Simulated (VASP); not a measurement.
# Zr7AsO16 (a cell with a defect) (Cubic zirconia) in VASP: single point with PBE

Aim: the single point of Zr7AsO16 (a cell with a defect) (Cubic zirconia) with PBE.

Program: VASP 6.6.1. These are calculated values, not measurements. Logs are shortened: lines on timing, memory, paths and dates and some standing lists are left out, and cuts for length are marked.

### 1 The cell of the first run

The cell holds a defect, 24 atoms: a = 7.170 Å, b = 7.170 Å, c = 7.170 Å, α = 60.00°, β = 60.00°, γ = 60.00°.

### 2 Single point, PBE, collinear spin, ferromagnetic start

Input file INCAR:

```
SYSTEM = Zr7AsO16
  PREC = Accurate
  ENCUT = 520
  EDIFF = 1E-6
  ISMEAR = -1
  SIGMA = 0.01
  LREAL = Auto
  LASPH = .True.
  NELM = 150
  ALGO = Normal
  ISIF = 2
  LWAVE = .False.
  LCHARG = .True.
  ISPIN = 2
  MAGMOM = 1 0 0 0 0 0 0 0 0 0 0 0 0 0 0 0 0 0 0 0 0 0 0 0
  LORBIT = 11
  LMAXMIX = 4
  GGA = PE
  LELF = .True.
  LVHAR = .True.
  NBANDS = 114
```

Input file KPOINTS:

```
Automatic mesh
0
Gamma
  3 3 3
  0 0 0
```

Input file POSCAR:

```
Zr7AsO16
1.0
    0.0000000000      5.0700000000      5.0700000000
    5.0700000000      0.0000000000      5.0700000000
    5.0700000000      5.0700000000      0.0000000000
As Zr O
1 7 16
Direct
    0.0000000000      0.0000000000      0.0000000000
    0.0000000000      0.0000000000      0.5000000000
    0.0000000000      0.5000000000      0.0000000000
    0.0000000000      0.5000000000      0.5000000000
    0.5000000000      0.0000000000      0.0000000000
    0.5000000000      0.0000000000      0.5000000000
    0.5000000000      0.5000000000      0.0000000000
    0.5000000000      0.5000000000      0.5000000000
    0.1240437355      0.1240437355      0.1240437355
    0.1240437355      0.1240437355      0.6278687934
    0.1240437355      0.6278687934      0.1240437355
    0.1242312664      0.6252562445      0.6252562445
    0.6278687934      0.1240437355      0.1240437355
    0.6252562445      0.1242312664      0.6252562445
    0.6252562445      0.6252562445      0.1242312664
    0.6252562445      0.6252562445      0.6252562445
    0.3747437555      0.3747437555      0.3747437555
    0.3747437555      0.3747437555      0.8757687336
    0.3747437555      0.8757687336      0.3747437555
    0.3721312066      0.8759562645      0.8759562645
    0.8757687336      0.3747437555      0.3747437555
    0.8759562645      0.3721312066      0.8759562645
    0.8759562645      0.8759562645      0.3721312066
    0.8759562645      0.8759562645      0.8759562645
```

Potentials or basis: VASP PAW PBE potentials, release 64 (As, Zr_sv, O).

Run with:

```
cat potpaw_PBE.64/As/POTCAR potpaw_PBE.64/Zr_sv/POTCAR potpaw_PBE.64/O/POTCAR > POTCAR
mpirun -np 1 vasp_std > vasp.out
```

OUTCAR:

```text
SYSTEM = Zr7AsO16
   PREC = Accurate
   ENCUT = 520
   EDIFF = 1E-6
   ISMEAR = -1
   LREAL = Auto
   LASPH = .True.
   NELM = 150
   ISIF = 2
   ISPIN = 2
   LORBIT = 11
   GGA = PE

 ion  position               nearest neighbor table
   1  0.000  0.000  0.000-   9 2.18  24 2.18  11 2.18  13 2.18  20 2.18  22 2.18  23 2.18  10 2.18

   2  0.000  0.000  0.500-  12 2.19  14 2.19  19 2.19  21 2.19  10 2.20  23 2.20   9 2.20  24 2.20
                             4 3.59   6 3.59   3 3.59   5 3.59   3 3.59   4 3.59   8 3.59   5 3.59
   3  0.000  0.500  0.000-  12 2.19  15 2.19  18 2.19  21 2.19  11 2.20  22 2.20   9 2.20  24 2.20
                             4 3.59   7 3.59   2 3.59   4 3.59   8 3.59   2 3.59   5 3.59   5 3.59
   4  0.000  0.500  0.500-  12 2.19  21 2.19  17 2.19  16 2.19  10 2.20  11 2.20  22 2.20  23 2.20
                             8 3.59   2 3.59   3 3.59   3 3.59   7 3.59   2 3.59   6 3.59   6 3.59
   5  0.500  0.000  0.000-  14 2.19  15 2.19  18 2.19  19 2.19  13 2.20  20 2.20   9 2.20  24 2.20
                             6 3.59   7 3.59   2 3.59   6 3.59   8 3.59   3 3.59   7 3.59   8 3.59
   6  0.500  0.000  0.500-  14 2.19  19 2.19  17 2.19  16 2.19  10 2.20  13 2.20  20 2.20  23 2.20
                             8 3.59   2 3.59   5 3.59   5 3.59   7 3.59   4 3.59   7 3.59   8 3.59
   7  0.500  0.500  0.000-  15 2.19  18 2.19  17 2.19  16 2.19  11 2.20  13 2.20  20 2.20  22 2.20
                             8 3.59   3 3.59   5 3.59   4 3.59   6 3.59   8 3.59   5 3.59   6 3.59
   8  0.500  0.500  0.500-  16 2.20  17 2.20  15 2.20  12 2.20  14 2.20  18 2.20  19 2.20  21 2.20
                             7 3.59   4 3.59   6 3.59   3 3.59   5 3.59   7 3.59   2 3.59   5 3.59
   9  0.124  0.124  0.124-   1 2.18   2 2.20   3 2.20   5 2.20
  10  0.124  0.124  0.628-   1 2.18   2 2.20   4 2.20   6 2.20
  11  0.124  0.628  0.124-   1 2.18   3 2.20   4 2.20   7 2.20
  12  0.124  0.625  0.625-   4 2.19   3 2.19   2 2.19   8 2.20
  13  0.628  0.124  0.124-   1 2.18   5 2.20   6 2.20   7 2.20
  14  0.625  0.124  0.625-   6 2.19   5 2.19   2 2.19   8 2.20
[... 8 lines left out ...]
  23  0.876  0.876  0.372-   1 2.18   2 2.20   4 2.20   6 2.20
  24  0.876  0.876  0.876-   1 2.18   2 2.20   3 2.20   5 2.20

  LATTYP: Found a face centered cubic cell.
 ALAT       =    10.1400000000

  Lattice vectors:

 A1 = (   0.0000000000,   5.0700000000,   5.0700000000)
 A2 = (   5.0700000000,   0.0000000000,   5.0700000000)
 A3 = (   5.0700000000,   5.0700000000,   0.0000000000)

Analysis of symmetry for initial positions (statically):
=====================================================================
 Subroutine PRICEL returns:
 Original cell was already a primitive cell.

 Routine SETGRP: Setting up the symmetry group for a
 face centered cubic supercell.

 Subroutine GETGRP returns: Found 48 space group operations
 (whereof 48 operations were pure point group operations)
 out of a pool of 48 trial point group operations.

The static configuration has the point symmetry O_h .

Analysis of symmetry for dynamics (positions and initial velocities):
=====================================================================
 Subroutine PRICEL returns:
 Original cell was already a primitive cell.

 Routine SETGRP: Setting up the symmetry group for a
 face centered cubic supercell.

 Subroutine GETGRP returns: Found 48 space group operations
 (whereof 48 operations were pure point group operations)
 out of a pool of 48 trial point group operations.

The dynamic configuration has the point symmetry O_h .

Analysis of structural, dynamic, and magnetic symmetry:
=====================================================================
 Subroutine PRICEL returns:
 Original cell was already a primitive cell.

 Routine SETGRP: Setting up the symmetry group for a
 face centered cubic supercell.

 Subroutine GETGRP returns: Found 48 space group operations
 (whereof 48 operations were pure point group operations)
 out of a pool of 48 trial point group operations.

The overall configuration has the point symmetry O_h .

 Subroutine INISYM returns: Found 48 space group operations
 (whereof 48 operations are pure point group operations),
 and found     1 'primitive' translations

----------------------------------------------------------------------------------------

                                     Primitive cell

  volume of cell :     260.6477

  direct lattice vectors                    reciprocal lattice vectors
     0.000000000  5.070000000  5.070000000    -0.098619329  0.098619329  0.098619329
     5.070000000  0.000000000  5.070000000     0.098619329 -0.098619329  0.098619329
     5.070000000  5.070000000  0.000000000     0.098619329  0.098619329 -0.098619329
[... 101 lines left out ...]
   ISPIN  =      2    spin polarized calculation?
   LNONCOLLINEAR =      F non collinear calculations
   LSORBIT =      F    spin-orbit coupling
   LASPH  =      T    aspherical Exc in radial PAW
   ENCUT  =  520.0 eV  38.22 Ry    6.18 a.u.  13.33 13.33 13.33*2*pi/ulx,y,z
   NELM   =    150;   NELMIN=  2; NELMDL= -5     # of ELM steps
   EDIFF  = 0.1E-05   stopping-criterion for ELM
   LREAL  =      T    real-space projection
   EDIFFG = 0.1E-04   stopping-criterion for IOM
   NSW    =      0    number of steps for IOM
   IBRION =     -1    ionic relax: 0-MD 1-quasi-New 2-CG
   NFREE  =      0    steps in history (QN), initial steepest desc. (CG)
   ISIF   =      2    stress and relaxation
   ISYM   =      2    0-nonsym 1-usesym 2-fastsym
   POTIM  = 0.5000    time-step for ionic-motion
   TEBEG  =    0.0;   TEEND  =   0.0 temperature during run
   PSTRESS=    0.0 pullay stress
   NELECT =     185.0000    total number of electrons
   NUPDOWN=      -1.0000    fix difference up-down
   EMIN   =  10.00;   EMAX   =-10.00  energy-range for DOS
   EFERMI =   0.00;   METHOD = LEGACY
   ISMEAR =    -1;   SIGMA  =   0.01  broadening in eV -4-tet -1-fermi 0-gaus
   EFERMI_NEDOS =   21; number of points for ismear=-14 and -15
   IALGO  =     38    algorithm
   IMIX   =      4    mixing-type and parameters
     AMIX     =   0.40;   BMIX     =  1.00
     AMIX_MAG =   1.60;   BMIX_MAG =  1.00
  volume/ion in A,a.u.               =      10.86        73.29
  Fermi-wavevector in a.u.,A,eV,Ry     =   1.460318  2.759601 29.014815  2.132529
  Thomas-Fermi vector in A             =   2.576782
   LORBIT       =     11    0 simple, 1 ext, 2 COOP (PROOUT), +10 PAW based schemes
   GGA     = PE    functional components
   LHFCALC =     F    Hartree Fock is set to
   AEXX    =    0.0000 exact exchange contribution
   IVDW    =     0    specifies the selected vdW correction
   LEPSILON=     F    determine dielectric tensor
   LRPA    =     F    only Hartree local field effects (RPA)
 spin polarized calculation
  energy-cutoff  :      520.00
  volume of cell :      260.65
 maximum number of plane-waves:      7036
 NGX is ok and might be reduce to    54
   NGX = 27   NGY = 27   NGZ = 27

 number of electron     184.9999951 magnetization       0.4816804

 Free energy of the ion-electron system (eV)
  ---------------------------------------------------
  ext. energy  EPLUGINS =         0.00000000
  ---------------------------------------------------
  free energy    TOTEN  =      -215.36933265 eV

  energy without entropy =     -215.36478676  energy(sigma->0) =     -215.36705970

 E-fermi :   7.4501     XC(G=0): -11.7666

 val. band max:        7.4482529178   @ k =  -0.3333   0.3333   0.0000
 cond. band min:       7.5296038106   @ k =   0.3333   0.0000   0.0000
 fundamental gap:      0.0813508929
 Fermi energy:         7.4501087343

 spin component 1

 k-point     1 :       0.0000    0.0000    0.0000
  band No.  band energies     occupation
      1     -41.1749      1.00000
      2     -40.9896      1.00000
      3     -40.9585      1.00000
      4     -40.9585      1.00000
      5     -40.9585      1.00000
      6     -40.9420      1.00000
[... 417 lines left out ...]
    103      11.3718      0.00000
    104      11.3993      0.00000
 Fermi energy:         7.4501087343

 spin component 2

 k-point     1 :       0.0000    0.0000    0.0000
  band No.  band energies     occupation
      1     -41.1742      1.00000
      2     -40.9883      1.00000
      3     -40.9572      1.00000
      4     -40.9572      1.00000
      5     -40.9572      1.00000
      6     -40.9407      1.00000
[... 417 lines left out ...]
    103      11.3776      0.00000
    104      11.4160      0.00000
 [bands above 104 left out]

------------------------ aborting loop because EDIFF is reached ----------------------------------------

  FORCE on cell =-STRESS in cart. coord.  units (eV):
  Direction    XX          YY          ZZ          XY          YZ          ZX
  --------------------------------------------------------------------------------------
  -------------------------------------------------------------------------------------
  Total        8.7778750      8.7778750      8.7778750      0.0000000      0.0000000      0.0000000
  in kB       53.9567897     53.9567897     53.9567897      0.0000000      0.0000000      0.0000000
  external PRESSURE =      53.9567897 kB  Pullay stress =       0.0000000 kB

 VOLUME and BASIS-vectors are now :
 -----------------------------------------------------------------------------
  energy-cutoff  :      520.00
  volume of cell :      260.65
      direct lattice vectors                 reciprocal lattice vectors
     0.000000000  5.070000000  5.070000000    -0.098619329  0.098619329  0.098619329
     5.070000000  0.000000000  5.070000000     0.098619329 -0.098619329  0.098619329
     5.070000000  5.070000000  0.000000000     0.098619329  0.098619329 -0.098619329

 POSITION                                       TOTAL-FORCE (eV/Angst)
 -----------------------------------------------------------------------------------
      0.00000      0.00000      0.00000         0.000000     -0.000000      0.000000
      2.53500      2.53500      0.00000         0.000000      0.000000      0.000000
      2.53500      0.00000      2.53500         0.000000     -0.000000      0.000000
      5.07000      2.53500      2.53500         0.000000     -0.000000      0.000000
      0.00000      2.53500      2.53500         0.000000      0.000000      0.000000
      2.53500      5.07000      2.53500         0.000000     -0.000000      0.000000
[... 16 lines left out ...]
      6.32780      6.32780      8.88220        -0.033296     -0.033296      0.033296
      8.88220      8.88220      8.88220         0.033296      0.033296      0.033296
 -----------------------------------------------------------------------------------
    total drift:                                0.000000      0.000000      0.000000

  FREE ENERGIE OF THE ION-ELECTRON SYSTEM (eV)
  ---------------------------------------------------
  free  energy   TOTEN  =      -215.3693326481 eV

  energy  without entropy=     -215.3647867616  energy(sigma->0) =     -215.36705970

 total charge

# of ion       s       p       d       tot
------------------------------------------
    1        1.318   0.875   0.148   2.341
    2        2.171   6.055   1.324   9.550
    3        2.171   6.055   1.324   9.550
    4        2.171   6.055   1.324   9.550
    5        2.171   6.055   1.324   9.550
    6        2.171   6.055   1.324   9.550
[... 16 lines left out ...]
   23        1.572   3.495   0.000   5.067
   24        1.572   3.495   0.000   5.067
--------------------------------------------------
tot         41.616  99.543   9.410 150.569

 magnetization (x)

# of ion       s       p       d       tot
------------------------------------------
    1        0.086   0.001  -0.000   0.087
    2       -0.000  -0.000   0.002   0.002
    3       -0.000  -0.000   0.002   0.002
    4       -0.000  -0.000   0.002   0.002
    5       -0.000  -0.000   0.002   0.002
    6       -0.000  -0.000   0.002   0.002
[... 16 lines left out ...]
   23        0.001   0.027   0.000   0.028
   24        0.001   0.027   0.000   0.028
--------------------------------------------------
tot          0.093   0.298   0.010   0.401
```

Run time: 13 min. Hardware: 1 thread of Intel Xeon 6975P-C, shared host; peak memory 0.6 GiB.

Results:

* Free energy: -215.3693 eV
* Pressure: 5.4 GPa
* Largest force: 0.058 eV/Å
* Net moment: 0.48 μB per cell
* Site moments: As +0.09; Zr +0.00; O +0.03, +0.01 μB
* Valence electrons inside the program's atomic spheres: As 2.34; Zr 9.55, 9.54; O 5.07, 5.11

Forces on the atoms (eV/Å):
```
As   0.000  0.000  0.000
Zr   0.000  0.000  0.000
Zr   0.000  0.000  0.000
Zr   0.000  0.000  0.000
Zr   0.000  0.000  0.000
Zr   0.000  0.000  0.000
Zr   0.000  0.000  0.000
Zr   0.000  0.000  0.000
O   -0.033 -0.033 -0.033
O    0.033  0.033 -0.033
O    0.033 -0.033  0.033
O    0.014 -0.014 -0.014
O   -0.033  0.033  0.033
O   -0.014  0.014 -0.014
O   -0.014 -0.014  0.014
O    0.014  0.014  0.014
O   -0.014 -0.014 -0.014
O    0.014  0.014 -0.014
O    0.014 -0.014  0.014
O    0.033 -0.033 -0.033
O   -0.014  0.014  0.014
O   -0.033  0.033 -0.033
O   -0.033 -0.033  0.033
O    0.033  0.033  0.033
```

Levels at points of the mesh, in eV from the Fermi level:
Spin up:
```tsv
k point	band 90	band 91	band 92	band 93	band 94	band 95	band 96	band 97
(0.00, 0.00, 0.00)	-0.44	-0.44	-0.42	-0.39	3.02	3.02	3.38	3.38
```
Spin down:
```tsv
k point	band 89	band 90	band 91	band 92	band 93	band 94	band 95	band 96
(0.00, 0.00, 0.00)	-1.02	-0.43	-0.43	-0.34	-0.30	3.02	3.02	3.39
```
